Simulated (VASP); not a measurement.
# GaFe3 (Pm-3m) in VASP: single point with PBEsol

Aim: the single point of GaFe3 with PBEsol.

Everything below comes from runs of VASP 6.6.1. Logs are shortened: lines on timing, memory, paths and dates and some standing lists are left out, and cuts for length are marked.

## Step 1: The cell of the first run

Symmetry: Pm-3m, No. 221, cubic system. The conventional cell has a = 3.775 Å, b = 3.775 Å, c = 3.775 Å, α = 90.00°, β = 90.00°, γ = 90.00°. Within 3.5 Å of Ga (site symmetry m-3m) lie 12 Fe at 2.67 Å. Fe (site symmetry 4/mmm) has 4 Ga at 2.67 Å and 8 Fe at 2.67 Å within 3.5 Å.

## Step 2: Single point, PBEsol, collinear spin, ferromagnetic start

INCAR

```
PREC = Accurate
ENCUT = 520
EDIFF = 1E-6
ISMEAR = -1
SIGMA = 0.1
LREAL = F
LASPH = T
NELM = 150
ALGO = Normal
ISIF = 2
LWAVE = F
LCHARG = F
ISPIN = 2
MAGMOM = 0 2.4 2.4 2.4
LORBIT = 11
LMAXMIX = 4
GGA = PS
NBANDS = 30
```

KPOINTS

```
Automatic mesh
0
Gamma
  10 10 10
```

POSCAR

```
GaFe3
1.0
    3.7750200000      0.0000000000      0.0000000000
    0.0000000000      3.7750200000      0.0000000000
    0.0000000000      0.0000000000      3.7750200000
Ga Fe
1 3
Direct
    0.0000000000      0.0000000000      0.0000000000
    0.0000000000      0.5000000000      0.5000000000
    0.5000000000      0.0000000000      0.5000000000
    0.5000000000      0.5000000000      0.0000000000
```

Potentials or basis: VASP PAW PBE potentials, release 64 (Ga_d, Fe).

On the command line:

```
$ cat potpaw_PBE.64/Ga_d/POTCAR potpaw_PBE.64/Fe/POTCAR > POTCAR
$ mpirun -np 1 vasp_std > vasp.out
```

OUTCAR:

```text
PREC = Accurate
   ENCUT = 520
   EDIFF = 1E-6
   ISMEAR = -1
   LREAL = F
   LASPH = T
   NELM = 150
   ISIF = 2
   ISPIN = 2
   LORBIT = 11
   GGA = PS

 ion  position               nearest neighbor table
   1  0.000  0.000  0.000-   2 2.67   3 2.67   4 2.67   2 2.67   3 2.67   2 2.67   4 2.67   2 2.67
                             3 2.67   4 2.67   3 2.67   4 2.67
   2  0.000  0.500  0.500-   1 2.67   3 2.67   4 2.67   1 2.67   4 2.67   1 2.67   3 2.67   1 2.67
                             3 2.67   4 2.67   4 2.67   3 2.67
   3  0.500  0.000  0.500-   1 2.67   2 2.67   4 2.67   1 2.67   4 2.67   2 2.67   4 2.67   4 2.67
                             1 2.67   2 2.67   1 2.67   2 2.67
   4  0.500  0.500  0.000-   1 2.67   2 2.67   3 2.67   2 2.67   3 2.67   1 2.67   3 2.67   3 2.67
                             1 2.67   2 2.67   2 2.67   1 2.67

  LATTYP: Found a simple cubic cell.
 ALAT       =     3.7750200000

  Lattice vectors:

 A1 = (   3.7750200000,   0.0000000000,   0.0000000000)
 A2 = (   0.0000000000,   3.7750200000,   0.0000000000)
 A3 = (   0.0000000000,   0.0000000000,   3.7750200000)

Analysis of symmetry for initial positions (statically):
=====================================================================
 Subroutine PRICEL returns:
 Original cell was already a primitive cell.

 Routine SETGRP: Setting up the symmetry group for a
 simple cubic supercell.

 Subroutine GETGRP returns: Found 48 space group operations
 (whereof 48 operations were pure point group operations)
 out of a pool of 48 trial point group operations.

The static configuration has the point symmetry O_h .

Analysis of symmetry for dynamics (positions and initial velocities):
=====================================================================
 Subroutine PRICEL returns:
 Original cell was already a primitive cell.

 Routine SETGRP: Setting up the symmetry group for a
 simple cubic supercell.

 Subroutine GETGRP returns: Found 48 space group operations
 (whereof 48 operations were pure point group operations)
 out of a pool of 48 trial point group operations.

The dynamic configuration has the point symmetry O_h .

Analysis of structural, dynamic, and magnetic symmetry:
=====================================================================
 Subroutine PRICEL returns:
 Original cell was already a primitive cell.

 Routine SETGRP: Setting up the symmetry group for a
 simple cubic supercell.

 Subroutine GETGRP returns: Found 48 space group operations
 (whereof 48 operations were pure point group operations)
 out of a pool of 48 trial point group operations.

The overall configuration has the point symmetry O_h .

 Subroutine INISYM returns: Found 48 space group operations
 (whereof 48 operations are pure point group operations),
 and found     1 'primitive' translations

----------------------------------------------------------------------------------------

                                     Primitive cell

  volume of cell :      53.7970

  direct lattice vectors                    reciprocal lattice vectors
     3.775020000  0.000000000  0.000000000     0.264899259  0.000000000  0.000000000
     0.000000000  3.775020000  0.000000000     0.000000000  0.264899259  0.000000000
     0.000000000  0.000000000  3.775020000     0.000000000  0.000000000  0.264899259

  length of vectors
     3.775020000  3.775020000  3.775020000     0.264899259  0.264899259  0.264899259

  position of ions in fractional coordinates (direct lattice)
     0.000000000  0.000000000  0.000000000
     0.000000000  0.500000000  0.500000000
     0.500000000  0.000000000  0.500000000
     0.500000000  0.500000000  0.000000000

  ion indices of the primitive-cell ions
   primitive index   ion index
                 1           1
                 2           2
                 3           3
                 4           4

----------------------------------------------------------------------------------------

 KPOINTS: Automatic mesh

Automatic generation of k-mesh.
 Grid dimensions read from file:
 generate k-points for:   10   10   10

 Generating k-lattice:

  Cartesian coordinates                     Fractional coordinates (reciprocal lattice)
     0.026489926  0.000000000  0.000000000     0.100000000  0.000000000  0.000000000
     0.000000000  0.026489926  0.000000000     0.000000000  0.100000000  0.000000000
     0.000000000  0.000000000  0.026489926     0.000000000  0.000000000  0.100000000

  Length of vectors
     0.026489926  0.026489926  0.026489926

  Shift w.r.t. Gamma in fractional coordinates (k-lattice)
     0.000000000  0.000000000  0.000000000

 Subroutine IBZKPT returns following result:
 ===========================================

 Found     56 irreducible k-points:

 Following reciprocal coordinates:
            Coordinates               Weight
  0.000000  0.000000  0.000000      1.000000
  0.100000  0.000000  0.000000      6.000000
  0.200000  0.000000  0.000000      6.000000
  0.300000  0.000000  0.000000      6.000000
  0.400000  0.000000  0.000000      6.000000
  0.500000  0.000000  0.000000      3.000000
[... 16 lines left out ...]
  0.200000  0.100000  0.100000     24.000000
  0.300000  0.100000  0.100000     24.000000
 [... further k-points ...]
   k-points           NKPTS =     56   k-points in BZ     NKDIM =     56   number of bands    NBANDS=     30
   number of dos      NEDOS =    301   number of ions     NIONS =      4
   total plane-waves  NPLWV =  21952
   dimension x,y,z NGX =    28 NGY =   28 NGZ =   28
   dimension x,y,z NGXF=    56 NGYF=   56 NGZF=   56
   ions per type =               1   3
   NGX,Y,Z   is equivalent  to a cutoff of  12.33, 12.33, 12.33 a.u.
   NGXF,Y,Z  is equivalent  to a cutoff of  24.66, 24.66, 24.66 a.u.
 SYSTEM =  unknown system
   PREC   = accura    normal or accurate (medium, high low for compatibility)
   ISTART =      0    job   : 0-new  1-cont  2-samecut
   ICHARG =      2    charge: 1-file 2-atom 10-const
   ISPIN  =      2    spin polarized calculation?
   LNONCOLLINEAR =      F non collinear calculations
   LSORBIT =      F    spin-orbit coupling
   LASPH  =      T    aspherical Exc in radial PAW
   ENCUT  =  520.0 eV  38.22 Ry    6.18 a.u.   7.02  7.02  7.02*2*pi/ulx,y,z
   NELM   =    150;   NELMIN=  2; NELMDL= -5     # of ELM steps
   EDIFF  = 0.1E-05   stopping-criterion for ELM
   LREAL  =      F    real-space projection
   EDIFFG = 0.1E-04   stopping-criterion for IOM
   NSW    =      0    number of steps for IOM
   IBRION =     -1    ionic relax: 0-MD 1-quasi-New 2-CG
   NFREE  =      0    steps in history (QN), initial steepest desc. (CG)
   ISIF   =      2    stress and relaxation
   ISYM   =      2    0-nonsym 1-usesym 2-fastsym
   POTIM  = 0.5000    time-step for ionic-motion
   TEBEG  =    0.0;   TEEND  =   0.0 temperature during run
   PSTRESS=    0.0 pullay stress
   NELECT =      37.0000    total number of electrons
   NUPDOWN=      -1.0000    fix difference up-down
   EMIN   =  10.00;   EMAX   =-10.00  energy-range for DOS
   EFERMI =   0.00;   METHOD = LEGACY
   ISMEAR =    -1;   SIGMA  =   0.10  broadening in eV -4-tet -1-fermi 0-gaus
   EFERMI_NEDOS =   21; number of points for ismear=-14 and -15
   IALGO  =     38    algorithm
   IMIX   =      4    mixing-type and parameters
     AMIX     =   0.40;   BMIX     =  1.00
     AMIX_MAG =   1.60;   BMIX_MAG =  1.00
  volume/ion in A,a.u.               =      13.45        90.76
  Fermi-wavevector in a.u.,A,eV,Ry     =   1.445072  2.730790 28.412135  2.088233
  Thomas-Fermi vector in A             =   2.563295
   LORBIT       =     11    0 simple, 1 ext, 2 COOP (PROOUT), +10 PAW based schemes
   GGA     = PS    functional components
   LHFCALC =     F    Hartree Fock is set to
   AEXX    =    0.0000 exact exchange contribution
   IVDW    =     0    specifies the selected vdW correction
   LEPSILON=     F    determine dielectric tensor
   LRPA    =     F    only Hartree local field effects (RPA)
 spin polarized calculation
  energy-cutoff  :      520.00
  volume of cell :       53.80
 maximum number of plane-waves:      1472
   NGX = 15   NGY = 15   NGZ = 15

 number of electron      37.0000027 magnetization       7.1543982

 Free energy of the ion-electron system (eV)
  ---------------------------------------------------
  ext. energy  EPLUGINS =         0.00000000
  ---------------------------------------------------
  free energy    TOTEN  =       -30.20256792 eV

  energy without entropy =      -30.12793492  energy(sigma->0) =      -30.16525142

 E-fermi :   5.4732     XC(G=0): -12.4954

 val. band max:        5.4589139591   @ k =   0.4000   0.1000   0.0000
 cond. band min:       5.4848630512   @ k =   0.5000   0.5000   0.2000
 fundamental gap:      0.0259490921
 Fermi energy:         5.4732206794

 spin component 1

 k-point     1 :       0.0000    0.0000    0.0000
  band No.  band energies     occupation
      1      -8.9765      1.00000
      2      -8.9765      1.00000
      3      -8.9475      1.00000
      4      -8.9475      1.00000
      5      -8.9475      1.00000
      6      -4.3596      1.00000
[... 781 lines left out ...]
     29      15.2633      0.00000
     30      15.9983      0.00000

 [... further k-points ...]

 spin component 2

 k-point     1 :       0.0000    0.0000    0.0000
  band No.  band energies     occupation
      1      -9.0020      1.00000
      2      -9.0020      1.00000
      3      -8.9672      1.00000
      4      -8.9672      1.00000
      5      -8.9672      1.00000
      6      -4.2763      1.00000
[... 781 lines left out ...]
     29      15.6951      0.00000
     30      16.5615      0.00000

 [... further k-points ...]

------------------------ aborting loop because EDIFF is reached ----------------------------------------

  FORCE on cell =-STRESS in cart. coord.  units (eV):
  Direction    XX          YY          ZZ          XY          YZ          ZX
  --------------------------------------------------------------------------------------
  -------------------------------------------------------------------------------------
  Total       -6.6512604     -6.6512604     -6.6512604     -0.0000000     -0.0000000      0.0000000
  in kB     -198.0873594   -198.0873594   -198.0873594     -0.0000000     -0.0000000      0.0000000
  external PRESSURE =    -198.0873594 kB  Pullay stress =       0.0000000 kB

 VOLUME and BASIS-vectors are now :
 -----------------------------------------------------------------------------
  energy-cutoff  :      520.00
  volume of cell :       53.80
      direct lattice vectors                 reciprocal lattice vectors
     3.775020000  0.000000000  0.000000000     0.264899259  0.000000000  0.000000000
     0.000000000  3.775020000  0.000000000     0.000000000  0.264899259  0.000000000
     0.000000000  0.000000000  3.775020000     0.000000000  0.000000000  0.264899259

 POSITION                                       TOTAL-FORCE (eV/Angst)
 -----------------------------------------------------------------------------------
      0.00000      0.00000      0.00000         0.000000      0.000000      0.000000
      0.00000      1.88751      1.88751         0.000000      0.000000      0.000000
      1.88751      0.00000      1.88751         0.000000      0.000000      0.000000
      1.88751      1.88751      0.00000         0.000000      0.000000      0.000000
 -----------------------------------------------------------------------------------
    total drift:                               -0.000000      0.000000      0.000000

  FREE ENERGIE OF THE ION-ELECTRON SYSTEM (eV)
  ---------------------------------------------------
  free  energy   TOTEN  =       -30.2025679236 eV

  energy  without entropy=      -30.1279349233  energy(sigma->0) =      -30.16525142

 total charge

# of ion       s       p       d       tot
------------------------------------------
    1        0.877   0.829   9.996  11.702
    2        0.410   0.424   6.181   7.015
    3        0.410   0.424   6.181   7.015
    4        0.410   0.424   6.181   7.015
--------------------------------------------------
tot          2.106   2.102  28.539  32.747

 magnetization (x)

# of ion       s       p       d       tot
------------------------------------------
    1       -0.012  -0.141   0.010  -0.143
    2       -0.002  -0.016   2.459   2.441
    3       -0.002  -0.016   2.459   2.441
    4       -0.002  -0.016   2.459   2.441
--------------------------------------------------
tot         -0.018  -0.188   7.387   7.181
```

It took 3 min on 1 thread of Intel Xeon Platinum 8259CL at 2.50GHz (Skylake/Cascade Lake), shared host; peak memory 0.27 GiB.

What came out:

```
Free energy                                           : -30.2026 eV
Pressure                                              : -19.8 GPa
Net moment                                            : 7.15 μB per cell
Site moments                                          : Ga -0.14; Fe +2.44 μB
Valence electrons inside the program's atomic spheres : Ga 11.70; Fe 7.01
```

Levels at points of the mesh, in eV from the Fermi level:
Spin up:
```tsv
k point	band 18	band 19	band 20	band 21	band 22	band 23	band 24	band 25	band 26	band 27
(0.00, 0.00, 0.00)	-0.83	-0.41	-0.41	-0.41	0.34	0.34	0.34	4.34	6.56	6.56
(0.50, 0.00, 0.00)	-1.68	-1.68	-1.64	-1.26	-0.40	4.29	4.29	5.19	5.58	5.58
(0.50, 0.50, 0.00)	-1.92	-1.69	-1.36	-1.29	-1.23	0.35	0.35	6.42	6.85	8.38
(0.50, 0.50, 0.50)	-1.96	-1.72	-1.72	-0.67	-0.67	-0.67	-0.28	0.95	3.92	3.92
```
Spin down:
```tsv
k point	band 12	band 13	band 14	band 15	band 16	band 17	band 18	band 19
(0.00, 0.00, 0.00)	-1.65	0.41	0.41	0.41	0.63	0.63	0.63	1.60
(0.50, 0.00, 0.00)	-0.90	-0.49	-0.49	-0.02	0.25	0.60	0.60	0.77
(0.50, 0.50, 0.00)	-0.92	-0.92	-0.32	-0.32	0.38	0.64	0.64	0.79
(0.50, 0.50, 0.50)	-2.13	-0.35	-0.35	-0.35	-0.08	0.81	0.81	0.81
```

Caveat: the cell stands under tension; the PAW data sets were made with another functional, which shifts forces and pressure a little.
